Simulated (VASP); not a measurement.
# HfCd (P4/nmm) in VASP: single point with PBEsol+D3(BJ)

Aim: the single point of HfCd with PBEsol+D3(BJ).

All numbers are computed with VASP 6.6.1; they aren't measurements. Logs are shortened: lines on timing, memory, paths and dates and some standing lists are left out, and cuts for length are marked.

**1. The structure**

The structure is tetragonal, space group P4/nmm (No. 129). Conventional cell: a = 3.047 Å, b = 3.047 Å, c = 9.162 Å, α = 90.00°, β = 90.00°, γ = 90.00°. Around Hf (site symmetry 4mm) lie 8 Hf at 3.05 to 3.06 Å and 4 Cd at 3.21 Å. Cd (site symmetry 4mm) is surrounded by 8 Cd at 3.05 to 3.11 Å and 4 Hf at 3.21 Å.

The cell comes from a database or a generator and needn't be the stable form of this composition.

**2. Single point, PBEsol+D3(BJ)**

INCAR

```
  ALGO = Normal
  EDIFF = 1E-6
  ENCUT = 520
  GGA = PS
  ISIF = 2
  ISMEAR = 1
  IVDW = 12
  LASPH = True
  LCHARG = False
  LREAL = False
  LWAVE = False
  NBANDS = 30
  NELM = 100
  PREC = Accurate
  SIGMA = 0.02
```

KPOINTS

```
k-points
0
Gamma
  9 9 3
```

POSCAR

```
HfCd
1.0
    3.0472637000      0.0000000000      0.0000000000
    0.0000000000      3.0472637000      0.0000000000
    0.0000000000      0.0000000000      9.1624637600
Hf Cd
2 2
Direct
    0.0000000000      0.5000000000      0.8816416699
    0.5000000000      0.0000000000      0.1183583301
    0.0000000000      0.5000000000      0.3774743301
    0.5000000000      0.0000000000      0.6225256699
```

Potentials or basis: VASP PAW PBE potentials, release 64 (Hf_pv, Cd).

Launch:

```sh
$ cat potpaw_PBE.64/Hf_pv/POTCAR potpaw_PBE.64/Cd/POTCAR > POTCAR
$ mpirun -np 1 vasp_std > vasp.out
```

OUTCAR:

```text
EDIFF = 1E-6
   ENCUT = 520
   GGA = PS
   ISIF = 2
   ISMEAR = 1
   IVDW = 12
   LASPH = True
   LREAL = False
   NELM = 100
   PREC = Accurate
 IVDW          = 12

 ion  position               nearest neighbor table
   1  0.000  0.500  0.882-   2 3.06   2 3.06   2 3.06   2 3.06   4 3.21   4 3.21   4 3.21   4 3.21

   2  0.500  0.000  0.118-   1 3.06   1 3.06   1 3.06   1 3.06   3 3.21   3 3.21   3 3.21   3 3.21

   3  0.000  0.500  0.377-   4 3.11   4 3.11   4 3.11   4 3.11   2 3.21   2 3.21   2 3.21   2 3.21

   4  0.500  0.000  0.623-   3 3.11   3 3.11   3 3.11   3 3.11   1 3.21   1 3.21   1 3.21   1 3.21

  LATTYP: Found a simple tetragonal cell.
 ALAT       =     3.0472637000
 C/A-ratio  =     3.0067840076

  Lattice vectors:

 A1 = (   3.0472637000,   0.0000000000,   0.0000000000)
 A2 = (   0.0000000000,   3.0472637000,   0.0000000000)
 A3 = (   0.0000000000,   0.0000000000,   9.1624637600)

Analysis of symmetry for initial positions (statically):
=====================================================================
 Subroutine PRICEL returns:
 Original cell was already a primitive cell.

 Routine SETGRP: Setting up the symmetry group for a
 simple tetragonal supercell.

 Subroutine GETGRP returns: Found 16 space group operations
 (whereof  8 operations were pure point group operations)
 out of a pool of 16 trial point group operations.

The static configuration has the point symmetry D_2d.
 The point group associated with its full space group is D_4h.

Analysis of symmetry for dynamics (positions and initial velocities):
=====================================================================
 Subroutine PRICEL returns:
 Original cell was already a primitive cell.

 Routine SETGRP: Setting up the symmetry group for a
 simple tetragonal supercell.

 Subroutine GETGRP returns: Found 16 space group operations
 (whereof  8 operations were pure point group operations)
 out of a pool of 16 trial point group operations.

The dynamic configuration has the point symmetry D_2d.
 The point group associated with its full space group is D_4h.

 Subroutine INISYM returns: Found 16 space group operations
 (whereof  8 operations are pure point group operations),
 and found     1 'primitive' translations

----------------------------------------------------------------------------------------

                                     Primitive cell

  volume of cell :      85.0810

  direct lattice vectors                    reciprocal lattice vectors
     3.047263700  0.000000000  0.000000000     0.328163263  0.000000000  0.000000000
     0.000000000  3.047263700  0.000000000     0.000000000  0.328163263  0.000000000
     0.000000000  0.000000000  9.162463760     0.000000000  0.000000000  0.109140950

  length of vectors
     3.047263700  3.047263700  9.162463760     0.328163263  0.328163263  0.109140950

  position of ions in fractional coordinates (direct lattice)
     0.000000000  0.500000000  0.881641670
     0.500000000  0.000000000  0.118358330
     0.000000000  0.500000000  0.377474330
     0.500000000  0.000000000  0.622525670

  ion indices of the primitive-cell ions
   primitive index   ion index
                 1           1
                 2           2
                 3           3
                 4           4

----------------------------------------------------------------------------------------

 KPOINTS: k-points

Automatic generation of k-mesh.
 Grid dimensions read from file:
 generate k-points for:    9    9    3

 Generating k-lattice:

  Cartesian coordinates                     Fractional coordinates (reciprocal lattice)
     0.036462585  0.000000000  0.000000000     0.111111111  0.000000000  0.000000000
     0.000000000  0.036462585  0.000000000     0.000000000  0.111111111  0.000000000
     0.000000000  0.000000000  0.036380317     0.000000000  0.000000000  0.333333333

  Length of vectors
     0.036462585  0.036462585  0.036380317

  Shift w.r.t. Gamma in fractional coordinates (k-lattice)
     0.000000000  0.000000000  0.000000000

 Subroutine IBZKPT returns following result:
 ===========================================

 Found     30 irreducible k-points:

 Following reciprocal coordinates:
            Coordinates               Weight
  0.000000  0.000000  0.000000      1.000000
  0.111111  0.000000  0.000000      4.000000
  0.222222  0.000000  0.000000      4.000000
  0.333333  0.000000  0.000000      4.000000
  0.444444  0.000000  0.000000      4.000000
  0.111111  0.111111  0.000000      4.000000
[... 16 lines left out ...]
  0.333333  0.111111  0.333333     16.000000
  0.444444  0.111111  0.333333     16.000000
 [... further k-points ...]
   k-points           NKPTS =     30   k-points in BZ     NKDIM =     30   number of bands    NBANDS=     30
   number of dos      NEDOS =    301   number of ions     NIONS =      4
   total plane-waves  NPLWV =  40320
   dimension x,y,z NGX =    24 NGY =   24 NGZ =   70
   dimension x,y,z NGXF=    48 NGYF=   48 NGZF=  140
   ions per type =               2   2
   NGX,Y,Z   is equivalent  to a cutoff of  13.09, 13.09, 12.70 a.u.
   NGXF,Y,Z  is equivalent  to a cutoff of  26.19, 26.19, 25.40 a.u.
 SYSTEM =  unknown system
   PREC   = accura    normal or accurate (medium, high low for compatibility)
   ISTART =      0    job   : 0-new  1-cont  2-samecut
   ICHARG =      2    charge: 1-file 2-atom 10-const
   ISPIN  =      1    spin polarized calculation?
   LNONCOLLINEAR =      F non collinear calculations
   LSORBIT =      F    spin-orbit coupling
   LASPH  =      T    aspherical Exc in radial PAW
   ENCUT  =  520.0 eV  38.22 Ry    6.18 a.u.   5.67  5.67 17.04*2*pi/ulx,y,z
   NELM   =    100;   NELMIN=  2; NELMDL= -5     # of ELM steps
   EDIFF  = 0.1E-05   stopping-criterion for ELM
   LREAL  =      F    real-space projection
   EDIFFG = 0.1E-04   stopping-criterion for IOM
   NSW    =      0    number of steps for IOM
   IBRION =     -1    ionic relax: 0-MD 1-quasi-New 2-CG
   NFREE  =      0    steps in history (QN), initial steepest desc. (CG)
   ISIF   =      2    stress and relaxation
   ISYM   =      2    0-nonsym 1-usesym 2-fastsym
   POTIM  = 0.5000    time-step for ionic-motion
   TEBEG  =    0.0;   TEEND  =   0.0 temperature during run
   PSTRESS=    0.0 pullay stress
   NELECT =      44.0000    total number of electrons
   NUPDOWN=      -1.0000    fix difference up-down
   EMIN   =  10.00;   EMAX   =-10.00  energy-range for DOS
   EFERMI =   0.00;   METHOD = LEGACY
   ISMEAR =     1;   SIGMA  =   0.02  broadening in eV -4-tet -1-fermi 0-gaus
   EFERMI_NEDOS =   21; number of points for ismear=-14 and -15
   IALGO  =     38    algorithm
   IMIX   =      4    mixing-type and parameters
     AMIX     =   0.40;   BMIX     =  1.00
     AMIX_MAG =   1.60;   BMIX_MAG =  1.00
  volume/ion in A,a.u.               =      21.27       143.54
  Fermi-wavevector in a.u.,A,eV,Ry     =   1.314059  2.483212 23.493883  1.726752
  Thomas-Fermi vector in A             =   2.444339
   LORBIT       =      0    0 simple, 1 ext, 2 COOP (PROOUT), +10 PAW based schemes
   GGA     = PS    functional components
   LHFCALC =     F    Hartree Fock is set to
   AEXX    =    0.0000 exact exchange contribution
   IVDW    =    12    specifies the selected vdW correction
   LEPSILON=     F    determine dielectric tensor
   LRPA    =     F    only Hartree local field effects (RPA)
 non-spin polarized calculation
 Methfessel and Paxton  Order N= 1 SIGMA  =   0.02
  energy-cutoff  :      520.00
  volume of cell :       85.08
 maximum number of plane-waves:      2311
 NGX is ok and might be reduce to    24
   NGX = 11   NGY = 11   NGZ = 35

 number of electron      43.9999997 magnetization

 Free energy of the ion-electron system (eV)
  ---------------------------------------------------
  ext. energy  EPLUGINS =         0.00000000
  ---------------------------------------------------
  free energy    TOTEN  =       -23.79074322 eV

  energy without entropy =      -23.79004655  energy(sigma->0) =      -23.79051100

 E-fermi :   3.8922     XC(G=0): -11.4713

 val. band max:        3.8711730126   @ k =   0.3333   0.0000   0.0000
 cond. band min:       3.8946538391   @ k =   0.4444   0.1111   0.3333
 fundamental gap:      0.0234808265
 Fermi energy:         3.8921592841

 k-point     1 :       0.0000    0.0000    0.0000
  band No.  band energies     occupation
      1     -26.9024      2.00000
      2     -26.4193      2.00000
      3     -26.4193      2.00000
      4     -26.3838      2.00000
      5     -26.2254      2.00000
      6     -26.2254      2.00000
[... 22 lines left out ...]
     29       8.8773      0.00000
     30       9.1161      0.00000

 k-point     2 :       0.1111    0.0000    0.0000
  band No.  band energies     occupation
      1     -26.8896      2.00000
      2     -26.5331      2.00000
      3     -26.4071      2.00000
      4     -26.3458      2.00000
      5     -26.2969      2.00000
      6     -26.2247      2.00000
[... 22 lines left out ...]
     29       9.1922      0.00000
     30       9.3577      0.00000

 k-point     3 :       0.2222    0.0000    0.0000
  band No.  band energies     occupation
      1     -26.8738      2.00000
      2     -26.7274      2.00000
      3     -26.4529      2.00000
      4     -26.3743      2.00000
      5     -26.3436      2.00000
      6     -26.2251      2.00000
[... 22 lines left out ...]
     29       8.6440      0.00000
     30       9.5557      0.00000

 k-point     4 :       0.3333    0.0000    0.0000
  band No.  band energies     occupation
      1     -26.9300      2.00000
      2     -26.9212      2.00000
      3     -26.5360      2.00000
      4     -26.3744      2.00000
      5     -26.3300      2.00000
      6     -26.2323      2.00000
[... 616 lines left out ...]
     29       8.2563      0.00000
     30       8.8306      0.00000

 k-point    23 :       0.3333    0.1111    0.3333
  band No.  band energies     occupation
      1     -26.9153      2.00000
      2     -26.9046      2.00000
      3     -26.5365      2.00000
      4     -26.4443      2.00000
      5     -26.3352      2.00000
      6     -26.3015      2.00000
[... 22 lines left out ...]
     29       8.2990      0.00000
     30       9.0976      0.00000

 k-point    24 :       0.4444    0.1111    0.3333
  band No.  band energies     occupation
      1     -27.0194      2.00000
      2     -27.0125      2.00000
      3     -26.5004      2.00000
      4     -26.4463      2.00000
      5     -26.3425      2.00000
      6     -26.3200      2.00000
[... 22 lines left out ...]
     29       8.8485      0.00000
     30       9.2347      0.00000

 [... further k-points ...]

------------------------ aborting loop because EDIFF is reached ----------------------------------------

 Edisp (eV)   -1.93054

 E8    (eV) :    -1.3833

  FORCE on cell =-STRESS in cart. coord.  units (eV):
  Direction    XX          YY          ZZ          XY          YZ          ZX
  --------------------------------------------------------------------------------------
  -------------------------------------------------------------------------------------
  Total      -3.28636    -3.28636    -3.56269     0.00000     0.00000     0.00000
  in kB     -61.88619   -61.88619   -67.08971     0.00000     0.00000     0.00000
  external pressure =      -63.62 kB  Pullay stress =        0.00 kB

 VOLUME and BASIS-vectors are now :
 -----------------------------------------------------------------------------
  energy-cutoff  :      520.00
  volume of cell :       85.08
      direct lattice vectors                 reciprocal lattice vectors
     3.047263700  0.000000000  0.000000000     0.328163263  0.000000000  0.000000000
     0.000000000  3.047263700  0.000000000     0.000000000  0.328163263  0.000000000
     0.000000000  0.000000000  9.162463760     0.000000000  0.000000000  0.109140950

 POSITION                                       TOTAL-FORCE (eV/Angst)
 -----------------------------------------------------------------------------------
      0.00000      1.52363      8.07801         0.000000     -0.000000     -0.030675
      1.52363      0.00000      1.08445        -0.000000      0.000000      0.030675
      0.00000      1.52363      3.45859         0.000000      0.000000     -0.063450
      1.52363      0.00000      5.70387        -0.000000      0.000000      0.063450
 -----------------------------------------------------------------------------------
    total drift:                                0.000000      0.000000     -0.000000

  FREE ENERGIE OF THE ION-ELECTRON SYSTEM (eV)
  ---------------------------------------------------
  free  energy   TOTEN  =       -25.7212841276 eV

  energy  without entropy=      -25.7205874579  energy(sigma->0) =      -25.72105190
```

It took 41 s on 1 thread of Intel Xeon Platinum 8488C (Sapphire Rapids), shared host; peak memory 0.23 GiB.

Results:

```
Free energy                : -25.7213 eV
Pressure                   : -6.4 GPa
Largest force              : 0.063 eV/Å
Band gap on the k mesh     : none (metal or under the smearing width)
Dispersion energy per atom : -0.483 eV
```

Forces in eV/Å, atoms in the order of the input:
```
Hf   0.000  0.000 -0.031
Hf   0.000  0.000  0.031
Cd   0.000  0.000 -0.063
Cd   0.000  0.000  0.063
```

Stress tensor (GPa, compression positive):
```
-6.19  0.00  0.00
 0.00 -6.19  0.00
 0.00  0.00 -6.71
```

Caveat: the PAW data sets were made with another functional, which shifts forces and pressure a little; pairwise dispersion overbinds metals, which lowers pressure and volume. Spin-orbit coupling is left out, which matters for the levels of Hf.
